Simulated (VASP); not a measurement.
# A VASP study of MnSb (PBE + U): structure first, properties next, part 9 of 13

What structure does MnSb take at this level, and what are its properties? The start is a cell from a database of measured crystal structures.

VASP 6.6.1, plane waves and PAW; the level of theory is named at each step.

Still holding for the runs below: The magnetic order is the lowest of the few collinear ones that converged above; longer or canted patterns were not tried. The k-mesh is coarse for a metal. A U on the itinerant d states of such a compound is hard to justify; it moves the bands at the Fermi level and favours large moments.

So far, pressure (GPa): step 2 (magnetic order: ferromagnetic) 7.32; step 6 (magnetic order: antiferromagnetic, q = (1/2, 1/2, 0)) 7.23; step 8 (relaxing cell and atoms (PBE + U)) -0.0528; step 9 (second relaxation) 0.0232; step 10 (single point with fields (PBE + U)) 0.0198.

The database entry behind the starting cell differs from later determinations by our own check (a about 0.5 % long), so it need not match the best structure at ambient conditions.

**11. Bands along the symmetry lines (PBE + U)**

Level of this step: PBE, DFT+U (Mn d 4 eV), spin-polarised from a ferromagnetic start; plane waves and PAW (Mn_pv, Sb) (VASP).

The mesh alone shows little of the dispersion and can miss band extrema, so KPOINTS_OPT adds a path through the symmetry points after the self-consistent cycle.

Input file INCAR:

```
SYSTEM = MnSb
PREC = Accurate
ENCUT = 400
EDIFF = 1E-06
NELM = 100
ISMEAR = 0
SIGMA = 0.05
LREAL = .FALSE.
ALGO = Normal
GGA = PE
NBANDS = 39
ISPIN = 2
MAGMOM = 4.328 4.328 -0.205 -0.205
LDAU = .TRUE.
LDAUTYPE = 2
LDAUL = 2 -1
LDAUU = 4 0
LDAUJ = 0 0
LDAUPRINT = 1
LASPH = .TRUE.
LMAXMIX = 4
LORBIT = 11
LWAVE = .FALSE.
LCHARG = .FALSE.
KPAR = 8
```

Input file POSCAR:

```
MnSb
1.0
    4.2740251999      0.0000000000      0.0000000000
   -2.1370125999      3.7014143995      0.0000000000
    0.0000000000      0.0000000000      6.0776023387
Mn Sb
2 2
Direct
    0.0000000000      0.0000000000      0.0000000000
    0.0000000000      0.0000000000      0.5000000000
    0.3333333333      0.6666666667      0.2500000000
    0.6666666667      0.3333333333      0.7500000000
```

Input file KPOINTS:

```
Automatic mesh
0
Gamma
6 6 4
0 0 0
```

Input file KPOINTS_OPT:

```
Line mode
16
Line-mode
Reciprocal
  0.00000000   0.00000000   0.00000000 GAMMA
  0.50000000   0.00000000   0.00000000 M

  0.50000000   0.00000000   0.00000000 M
  0.33333333   0.33333333   0.00000000 K

  0.33333333   0.33333333   0.00000000 K
  0.00000000   0.00000000   0.00000000 GAMMA

  0.00000000   0.00000000   0.00000000 GAMMA
  0.00000000   0.00000000   0.50000000 A

  0.00000000   0.00000000   0.50000000 A
  0.50000000   0.00000000   0.50000000 L

  0.50000000   0.00000000   0.50000000 L
  0.33333333   0.33333333   0.50000000 H

  0.33333333   0.33333333   0.50000000 H
  0.00000000   0.00000000   0.50000000 A

  0.50000000   0.00000000   0.50000000 L
  0.50000000   0.00000000   0.00000000 M

  0.33333333   0.33333333   0.00000000 K
  0.33333333   0.33333333   0.50000000 H
```

The projector-augmented-wave data sets are Mn_pv and Sb (PBE family, release 64).

Launch:

```
$ mpirun -np 8 vasp_std
```

The program printed:

```text
[... set-up lines as in an earlier step ...]
 entering main loop
       N       E                     dE             d eps       ncg     rms          rms(c)
DAV:   1     0.289715181080E+03    0.28972E+03   -0.15618E+04  3652   0.739E+02
DAV:   2    -0.581509791825E+01   -0.29553E+03   -0.27983E+03  3438   0.247E+02
DAV:   3    -0.215372325621E+02   -0.15722E+02   -0.15478E+02  3858   0.661E+01
DAV:   4    -0.217749826581E+02   -0.23775E+00   -0.23754E+00  3670   0.820E+00
DAV:   5    -0.217807481185E+02   -0.57655E-02   -0.57653E-02  3641   0.131E+00    0.123E+01
DAV:   6    -0.223550683243E+02   -0.57432E+00   -0.10866E+01  3579   0.328E+01    0.171E+01
DAV:   7    -0.224639851128E+02   -0.10892E+00   -0.17204E+00  3564   0.113E+01    0.679E+00
DAV:   8    -0.224511080150E+02    0.12877E-01   -0.17459E-01  3800   0.330E+00    0.366E+00
DAV:   9    -0.224465611966E+02    0.45468E-02   -0.49256E-02  3602   0.155E+00    0.100E+00
DAV:  10    -0.224512720764E+02   -0.47109E-02   -0.87462E-03  3671   0.782E-01    0.335E-01
DAV:  11    -0.224517703499E+02   -0.49827E-03   -0.15937E-03  3833   0.248E-01    0.149E-01
DAV:  12    -0.224518346714E+02   -0.64322E-04   -0.33412E-04  3633   0.154E-01    0.890E-02
DAV:  13    -0.224518893025E+02   -0.54631E-04   -0.55706E-05  3647   0.488E-02    0.255E-02
DAV:  14    -0.224518920683E+02   -0.27658E-05   -0.10205E-05  3694   0.185E-02    0.101E-02
DAV:  15    -0.224518924197E+02   -0.35143E-06   -0.17300E-06  2898   0.929E-03
   1 F= -.22451892E+02 E0= -.22451204E+02  d E =-.137758E-02  mag=     8.2869
 Start KPOINTS_OPT (optional k-point list driver)
k-point batch [1-21\144]
       N       E                     dE             ncg
DAV:   1    -0.281086776950E+04   -0.14497E+05     3612
DAV:   2    -0.887192350696E+04   -0.60611E+04     3415
DAV:   3    -0.917985918892E+04   -0.30794E+03     3888
DAV:   4    -0.918465331916E+04   -0.47941E+01     3687
DAV:   5    -0.918478793240E+04   -0.13461E+00     3605
DAV:   6    -0.918479444236E+04   -0.65100E-02     3774
DAV:   7    -0.918479486337E+04   -0.42101E-03     3838
DAV:   8    -0.918479487695E+04   -0.13582E-04     2962
DAV:   9    -0.918479487766E+04   -0.71290E-06     2168
[...]
k-point batch [127-144\144]
       N       E                     dE             ncg
DAV:   1     0.150254064282E+03   -0.20478E+05     3112
DAV:   2    -0.502886073357E+04   -0.51791E+04     2991
DAV:   3    -0.529300720731E+04   -0.26415E+03     3317
DAV:   4    -0.529714676011E+04   -0.41396E+01     3257
DAV:   5    -0.529726353079E+04   -0.11677E+00     3201
DAV:   6    -0.529726931405E+04   -0.57833E-02     3282
DAV:   7    -0.529726968195E+04   -0.36790E-03     3463
DAV:   8    -0.529726969200E+04   -0.10054E-04     2559
DAV:   9    -0.529726969254E+04   -0.53819E-06     2119
```

Elapsed: 63 s, on 8 MPI ranks of Intel Xeon 6975P-C (Granite Rapids), shared host; peak memory 2.6 GiB; 8.1 min of CPU time.

From OUTCAR (step 11):

```text
   k-points           NKPTS =     21   k-points in BZ     NKDIM =     21   number of bands    NBANDS=     39

   NELECT =      36.0000    total number of electrons

atom =   1  type =  1  l = 2

 onsite density matrix

spin component  1

spin component  2

  0.0585  0.0000 -0.0000 -0.0518  0.0000
  0.0000  0.0875  0.0000  0.0000 -0.0518
 -0.0000  0.0000  0.0340  0.0000 -0.0000
 -0.0518  0.0000  0.0000  0.0875 -0.0000
  0.0000 -0.0518 -0.0000 -0.0000  0.0585

 occupancies and eigenvectors

  o =  0.0192  v =  0.0000  0.0000  0.0000  0.0000  0.0000  0.3998 -0.5227  0.0000  0.3032 -0.6892      0.0000  0.0000  0.0000  0.0000  0.0000  0.0000  0.0000  0.0000  0.0000  0.0000
  o =  0.0192  v =  0.0000  0.0000  0.0000  0.0000  0.0000  0.6892  0.3032  0.0000  0.5227  0.3998      0.0000  0.0000  0.0000  0.0000  0.0000  0.0000  0.0000  0.0000  0.0000  0.0000
  o =  0.0340  v =  0.0000  0.0000  0.0000  0.0000  0.0000  0.0000  0.0000 -1.0000  0.0000  0.0000      0.0000  0.0000  0.0000  0.0000  0.0000  0.0000  0.0000  0.0000  0.0000  0.0000
  o =  0.1268  v =  0.0000  0.0000  0.0000  0.0000  0.0000  0.3044  0.6883 -0.0000 -0.4014 -0.5219      0.0000  0.0000  0.0000  0.0000  0.0000  0.0000  0.0000  0.0000  0.0000  0.0000
  o =  0.1268  v =  0.0000  0.0000  0.0000  0.0000  0.0000 -0.5219  0.4014  0.0000  0.6883 -0.3044      0.0000  0.0000  0.0000  0.0000  0.0000  0.0000  0.0000  0.0000  0.0000  0.0000
  o =  0.9066  v = -0.3291 -0.6542 -0.0000  0.3817  0.5640  0.0000  0.0000  0.0000  0.0000  0.0000      0.0000  0.0000  0.0000  0.0000  0.0000  0.0000  0.0000  0.0000  0.0000  0.0000
  o =  0.9066  v =  0.5640 -0.3817  0.0000 -0.6542  0.3291  0.0000  0.0000  0.0000  0.0000  0.0000      0.0000  0.0000  0.0000  0.0000  0.0000  0.0000  0.0000  0.0000  0.0000  0.0000
  o =  0.9175  v =  0.0000  0.0000  1.0000  0.0000  0.0000  0.0000  0.0000  0.0000  0.0000  0.0000      0.0000  0.0000  0.0000  0.0000  0.0000  0.0000  0.0000  0.0000  0.0000  0.0000
  o =  0.9244  v = -0.3817  0.5640  0.0000 -0.3291  0.6542  0.0000  0.0000  0.0000  0.0000  0.0000      0.0000  0.0000  0.0000  0.0000  0.0000  0.0000  0.0000  0.0000  0.0000  0.0000
  o =  0.9244  v =  0.6542  0.3291 -0.0000  0.5640  0.3817  0.0000  0.0000  0.0000  0.0000  0.0000      0.0000  0.0000  0.0000  0.0000  0.0000  0.0000  0.0000  0.0000  0.0000  0.0000

atom =   2  type =  1  l = 2

 onsite density matrix

spin component  1

spin component  2

  0.0585 -0.0000 -0.0000  0.0518  0.0000
 -0.0000  0.0875 -0.0000  0.0000  0.0518
 -0.0000 -0.0000  0.0340 -0.0000 -0.0000
  0.0518  0.0000 -0.0000  0.0875  0.0000
  0.0000  0.0518 -0.0000  0.0000  0.0585

 occupancies and eigenvectors

  o =  0.0192  v =  0.0000  0.0000  0.0000  0.0000  0.0000  0.4013  0.5220  0.0000 -0.3043 -0.6884      0.0000  0.0000  0.0000  0.0000  0.0000  0.0000  0.0000  0.0000  0.0000  0.0000
  o =  0.0192  v =  0.0000  0.0000  0.0000  0.0000  0.0000  0.6884 -0.3043  0.0000 -0.5220  0.4013      0.0000  0.0000  0.0000  0.0000  0.0000  0.0000  0.0000  0.0000  0.0000  0.0000
  o =  0.0340  v =  0.0000  0.0000  0.0000  0.0000  0.0000  0.0000 -0.0000 -1.0000 -0.0000  0.0000      0.0000  0.0000  0.0000  0.0000  0.0000  0.0000  0.0000  0.0000  0.0000  0.0000
  o =  0.1268  v =  0.0000  0.0000  0.0000  0.0000  0.0000  0.3045 -0.6882 -0.0000  0.4016 -0.5219      0.0000  0.0000  0.0000  0.0000  0.0000  0.0000  0.0000  0.0000  0.0000  0.0000
  o =  0.1268  v =  0.0000  0.0000  0.0000  0.0000  0.0000 -0.5219 -0.4016  0.0000 -0.6882 -0.3045      0.0000  0.0000  0.0000  0.0000  0.0000  0.0000  0.0000  0.0000  0.0000  0.0000
  o =  0.9066  v = -0.3291  0.6542 -0.0000 -0.3817  0.5640  0.0000  0.0000  0.0000  0.0000  0.0000      0.0000  0.0000  0.0000  0.0000  0.0000  0.0000  0.0000  0.0000  0.0000  0.0000
  o =  0.9066  v =  0.5640  0.3817  0.0000  0.6542  0.3291  0.0000  0.0000  0.0000  0.0000  0.0000      0.0000  0.0000  0.0000  0.0000  0.0000  0.0000  0.0000  0.0000  0.0000  0.0000
  o =  0.9175  v =  0.0000 -0.0000  1.0000 -0.0000  0.0000  0.0000  0.0000  0.0000  0.0000  0.0000      0.0000  0.0000  0.0000  0.0000  0.0000  0.0000  0.0000  0.0000  0.0000  0.0000
  o =  0.9244  v = -0.3817 -0.5640  0.0000  0.3291  0.6542  0.0000  0.0000  0.0000  0.0000  0.0000      0.0000  0.0000  0.0000  0.0000  0.0000  0.0000  0.0000  0.0000  0.0000  0.0000
  o =  0.9244  v =  0.6542 -0.3291 -0.0000 -0.5640  0.3817  0.0000  0.0000  0.0000  0.0000  0.0000      0.0000  0.0000  0.0000  0.0000  0.0000  0.0000  0.0000  0.0000  0.0000  0.0000

 E-fermi :   6.5277

 spin component 1
 k-point     1 :       0.0000    0.0000    0.0000
  band No.  band energies     occupation
    ...
     15       1.7953      1.00000
     16       1.7953      1.00000
     17       2.1657      1.00000
     18       2.1657      1.00000
     19       3.5495      1.00000
     20       7.0207      0.00000
     21       7.0207      0.00000
     22       7.9377      0.00000
     23       7.9377      0.00000
     24       8.8724      0.00000
    ...

 k-point     2 :       0.1667    0.0000    0.0000
  band No.  band energies     occupation
    ...
     17       2.1386      1.00000
     18       2.1642      1.00000
     19       3.5785      1.00000
     20       4.9800      1.00000
     21       6.1094      1.00000
     22       6.7370      0.00000
     23       8.4467      0.00000
     24       8.5967      0.00000
     25      10.4216      0.00000
     26      10.7983      0.00000
    ...

  Total        0.0160451      0.0160451      0.0092884      0.0000000      0.0000000      0.0000000
  in kB        0.2673727      0.2673727      0.1547791      0.0000000      0.0000000      0.0000000
  external PRESSURE =       0.2298415 kB  Pullay stress =       0.0000000 kB

 POSITION                                       TOTAL-FORCE (eV/Angst)
 -----------------------------------------------------------------------------------
      0.00000      0.00000      0.00000         0.000000      0.000000      0.000000
      0.00000      0.00000      3.03880         0.000000      0.000000      0.000000
     -0.00000      2.46761      1.51940        -0.000000      0.000000     -0.000000
      2.13701      1.23380      4.55820         0.000000     -0.000000      0.000000
 -----------------------------------------------------------------------------------
    total drift:                               -0.000000      0.000000     -0.000000

  FREE ENERGIE OF THE ION-ELECTRON SYSTEM (eV)
  ---------------------------------------------------
  free  energy   TOTEN  =       -22.4518924197 eV

  energy  without entropy=      -22.4505148396  energy(sigma->0) =      -22.45120363

[... 14 parts as in an earlier step ...]

[... 10 further parts left out ...]
```

Spin-orbit coupling is off here; with elements this heavy it splits and shifts levels by tenths of an eV or more.

This step gave:

* bands: 39
* pressure: 0.02298 GPa

Spin up. The electronic bands at the labelled points (eV, zero at the Fermi level; # counts the bands kept):

```tsv
point	#13	#14	#15	#16	#17	#18	#19	#20
Γ	-2.98	0.49	0.49	1.41	1.41	2.34	2.76	2.96
0.53 of the way	-2.87	-2.83	-1.08	-0.79	1.34	2.07	3.49	4.22
M	-2.94	-2.87	-2.44	-1.87	-0.48	2.11	2.90	3.83
0.53 of the way	-3.81	-2.59	-2.02	-1.44	-0.54	0.37	1.96	4.23
K	-4.27	-2.11	-1.16	-1.16	-0.99	-0.99	1.16	6.13
0.47 of the way	-3.15	-2.78	-2.24	0.40	0.46	1.17	2.92	4.55
Γ	-2.98	0.49	0.49	1.41	1.41	2.34	2.76	2.96
0.47 of the way	-2.72	0.69	0.69	0.90	1.37	1.37	3.02	3.67
A	-1.26	-1.26	1.13	1.13	1.13	1.13	3.67	3.67
0.53 of the way	-2.35	-2.35	-0.04	-0.04	0.18	0.18	3.36	3.36
L	-4.09	-4.09	-0.37	-0.37	0.34	0.34	3.30	3.30
0.47 of the way	-4.01	-4.01	-1.85	-1.85	1.57	1.57	3.86	3.86
H	-3.99	-3.99	-2.97	-2.97	2.18	2.18	4.89	4.89
0.47 of the way	-2.46	-2.46	-1.29	-1.29	0.87	0.87	4.34	4.34
A	-1.26	-1.26	1.13	1.13	1.13	1.13	3.67	3.67
jump to L	-4.09	-4.09	-0.37	-0.37	0.34	0.34	3.30	3.30
0.53 of the way	-3.70	-3.57	-1.49	-1.26	0.56	1.15	2.43	3.18
M	-2.94	-2.87	-2.44	-1.87	-0.48	2.11	2.90	3.83
jump to K	-4.27	-2.11	-1.16	-1.16	-0.99	-0.99	1.16	6.13
0.53 of the way	-4.19	-3.08	-2.48	-2.48	0.89	0.89	2.71	6.22
H	-3.99	-3.99	-2.97	-2.97	2.18	2.18	4.89	4.89
```

Of the projections kept (Mn, Sb), the largest for each band there; the rest of the weight can lie on other orbitals:

```tsv
point	#13	#14	#15	#16	#17	#18	#19	#20
Γ	Mn 0.89	Sb 0.77	Sb 0.77	Sb 0.65	Sb 0.65	Sb 0.95	Sb 0.57	Mn 0.54
M	Sb 0.70	Mn 0.73	Sb 0.78	Sb 0.76	Mn 0.68	Sb 0.70	Mn 0.68	Sb 0.53
K	Mn 1.00	Sb 0.62	Sb 0.60	Sb 0.60	Sb 0.52	Sb 0.52	Mn 0.90	Sb 0.62
Γ	Mn 0.89	Sb 0.77	Sb 0.77	Sb 0.65	Sb 0.65	Sb 0.95	Sb 0.57	Mn 0.54
A	Sb 0.69	Sb 0.69	Sb 0.70	Sb 0.70	Sb 0.70	Sb 0.70	Mn 0.59	Mn 0.59
L	Mn 0.87	Mn 0.87	Sb 0.61	Sb 0.61	Sb 0.60	Sb 0.60	Sb 0.53	Sb 0.53
```

Spin down. The electronic bands at the labelled points (eV, zero at the Fermi level; # counts the bands kept):

```tsv
point	#5	#6	#7	#8	#9	#10	#11	#12
Γ	-1.57	0.44	0.44	0.68	1.52	1.52	1.80	1.80
0.53 of the way	-2.11	-1.75	-0.69	-0.21	0.69	2.04	2.08	2.42
M	-2.48	-1.89	-1.76	-1.18	0.29	2.04	2.24	2.26
0.53 of the way	-2.65	-2.31	-1.70	-1.59	1.21	1.79	2.24	2.35
K	-2.82	-2.00	-1.90	-1.90	1.42	1.63	2.25	2.25
0.47 of the way	-2.91	-1.77	-1.05	-0.46	1.12	2.11	2.20	2.38
Γ	-1.57	0.44	0.44	0.68	1.52	1.52	1.80	1.80
0.47 of the way	-1.41	-0.06	-0.06	0.41	1.25	1.64	1.64	2.26
A	-0.87	-0.87	-0.87	-0.87	1.77	1.77	2.03	2.03
0.53 of the way	-1.25	-1.25	-0.98	-0.98	1.56	1.56	2.20	2.20
L	-1.51	-1.51	-1.06	-1.06	1.62	1.62	2.45	2.45
0.47 of the way	-2.55	-2.55	-0.64	-0.64	1.84	1.84	2.32	2.32
H	-3.77	-3.77	-0.52	-0.52	2.11	2.11	2.19	2.19
0.47 of the way	-1.94	-1.94	-0.73	-0.73	1.76	1.76	2.12	2.12
A	-0.87	-0.87	-0.87	-0.87	1.77	1.77	2.03	2.03
jump to L	-1.51	-1.51	-1.06	-1.06	1.62	1.62	2.45	2.45
0.53 of the way	-1.99	-1.79	-1.26	-1.01	0.63	2.05	2.30	2.31
M	-2.48	-1.89	-1.76	-1.18	0.29	2.04	2.24	2.26
jump to K	-2.82	-2.00	-1.90	-1.90	1.42	1.63	2.25	2.25
0.53 of the way	-3.50	-2.77	-1.01	-1.01	1.81	2.01	2.26	2.26
H	-3.77	-3.77	-0.52	-0.52	2.11	2.11	2.19	2.19
```

Of the projections kept (Mn, Sb), the largest for each band there; the rest of the weight can lie on other orbitals:

```tsv
point	#5	#6	#7	#8	#9	#10	#11	#12
Γ	Sb 0.52	Sb 0.85	Sb 0.85	Mn 0.95	Mn 0.96	Mn 0.96	Mn 0.97	Mn 0.97
M	Sb 0.84	Sb 0.83	Sb 0.55	Mn 0.55	Mn 0.92	Mn 0.95	Mn 0.98	Mn 0.99
K	Sb 0.67	Sb 0.72	Sb 0.73	Sb 0.73	Mn 0.90	Mn 0.96	Mn 0.96	Mn 0.96
Γ	Sb 0.52	Sb 0.85	Sb 0.85	Mn 0.95	Mn 0.96	Mn 0.96	Mn 0.97	Mn 0.97
A	Sb 0.54	Sb 0.54	Sb 0.54	Sb 0.54	Mn 0.83	Mn 0.83	Mn 0.97	Mn 0.97
L	Sb 0.64	Sb 0.64	Sb 0.56	Sb 0.56	Mn 0.92	Mn 0.92	Mn 0.97	Mn 0.97
```

There is no gap at this level.

(Continued in part 10 of 13.)

[Lines on the potential files, build, host, timing and source positions are cut from VASP's logs without a mark.]

[Logs are printed without paths, hosts, clocks, repeated set-up lines and the standing remarks that a program may print on its own settings, such as how far it seeks lower states.]

[Hosts, paths, dates, database ids (printed as entryN), source tags and the programs' standing remarks are cut or masked in the printed files.]

[A measured line is paired with the nearest computed mode of its activity, which favours agreement.]

[In band tables of VASP the shares of atoms and orbitals are scaled to a sum of 1 inside the atoms' spheres.]
